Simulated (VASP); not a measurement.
## TaC: energy above the fitted minimum against volume, fitted and tested on a withheld row

The database entry behind the starting cell differs from later determinations by our own check (0.1 to 0.3 % short, probably kX units), so it need not match the best structure at ambient conditions.

System: TaC, 1 Ta and 1 C in the cell, space group Fm-3m. From the study “TaC: structure and properties in VASP”.

Method: Birch-Murnaghan fit, LDA; plane waves and PAW (VASP 6.6.1). Spin-orbit coupling is left out, and with elements this heavy it would split and shift bands near the Fermi level. The k-sampling is coarse for a metal, so the Fermi level, pressures and the shape of the cell carry errors. With an odd electron count and no spin the cell is a metal by construction. Modes at Γ alone can't show that the crystal is stable at other wave vectors. No search among competing phases was made, and a listed structure need not be the one stable at ambient conditions. All values are for a static lattice at zero temperature.

The table, with one value held back:

| volume (Å³/atom) | energy above the fitted minimum (eV/atom) |
| --- | --- |
| 10.157 | 0.04891 |
| 10.373 | 0.02108 |
| 10.589 | ? |
| 10.805 | 0.00000 |
| 11.021 | 0.00451 |
| 11.237 | 0.01773 |
| 11.453 | 0.03883 |

Q: Choose a law, fit it, and give the withheld energy above the fitted minimum (volume = 10.589 Å³/atom).

**Law.** Energy against volume follows the Birch–Murnaghan form, which is a polynomial in the Eulerian strain: third order, a cubic in t = (V/10.805)^(−2/3) − 1. In symbols, E = c0 + c1 t + c2 t² + c3 t³, with energy above the fitted minimum in eV/atom.

**Fit.** Least squares on 6 rows gives c0 = 1.2157e-6, c1 = 0.0124416, c2 = 27.1974 and c3 = 2.64611.

| volume (Å³/atom) | t | computed | fit | computed − fit |
| --- | --- | --- | --- | --- |
| 10.157 | 0.042092 | 0.04891 | 0.048910 | 0.000000 |
| 10.373 | 0.027575 | 0.02108 | 0.021080 | 0.000000 |
| 10.805 | 0 | 0.00000 | 0.000001 | -0.000001 |
| 11.021 | -0.013109 | 0.00451 | 0.004506 | 0.000004 |
| 11.237 | -0.025797 | 0.01773 | 0.017734 | -0.000004 |
| 11.453 | -0.038084 | 0.03883 | 0.038829 | 0.000001 |

The slope vanishes at t = -2.29e-4, so the minimum lies at V = 10.805 × (1 + t)^(−3/2) = 10.81 Å³/atom. There B = V d²E/dV² = (4/9)(1 + t)² (d²E/dt²) / V = 358 GPa.

**Prediction.** At volume = 10.589 Å³/atom, t = 0.013553, so the law predicts 0.005172 eV/atom. The computed value is 0.00517 eV/atom, within one unit of its last digit of the prediction. The row lies between fitted rows, so this is an interpolation. The miss is of the size of the rounding of the printed values.

Measured cost of this study's runs, whether or not they are used above (VASP, LDA, TaC, 2 atoms, cutoff 520 eV), all on 2 MPI ranks of AMD EPYC 7R43 (Zen 3), shared host:

| run | k-mesh | runs | wall time |
| --- | --- | --- | --- |
| cell relaxation | 7×7×7 | 1 | 8.6 s |
| cell relaxation | 8×8×8 | 1 | 5.4 s |
| SCF | 8×8×8 | 8 | 5.2 to 6.2 s each |
| SCF and bands | 8×8×8 | 1 | 22 s |
| SCF and DOS | 11×11×11 | 1 | 12 s |
| DFPT phonons | 15×15×15 | 1 | 2.6 min |

[Hosts, paths, dates, database ids (printed as entryN), source tags and the programs' standing remarks are cut or masked in the printed files.]

[A measured line is paired with the nearest computed mode of its activity, which favours agreement.]

[In band tables of VASP the shares of atoms and orbitals are scaled to a sum of 1 inside the atoms' spheres.]
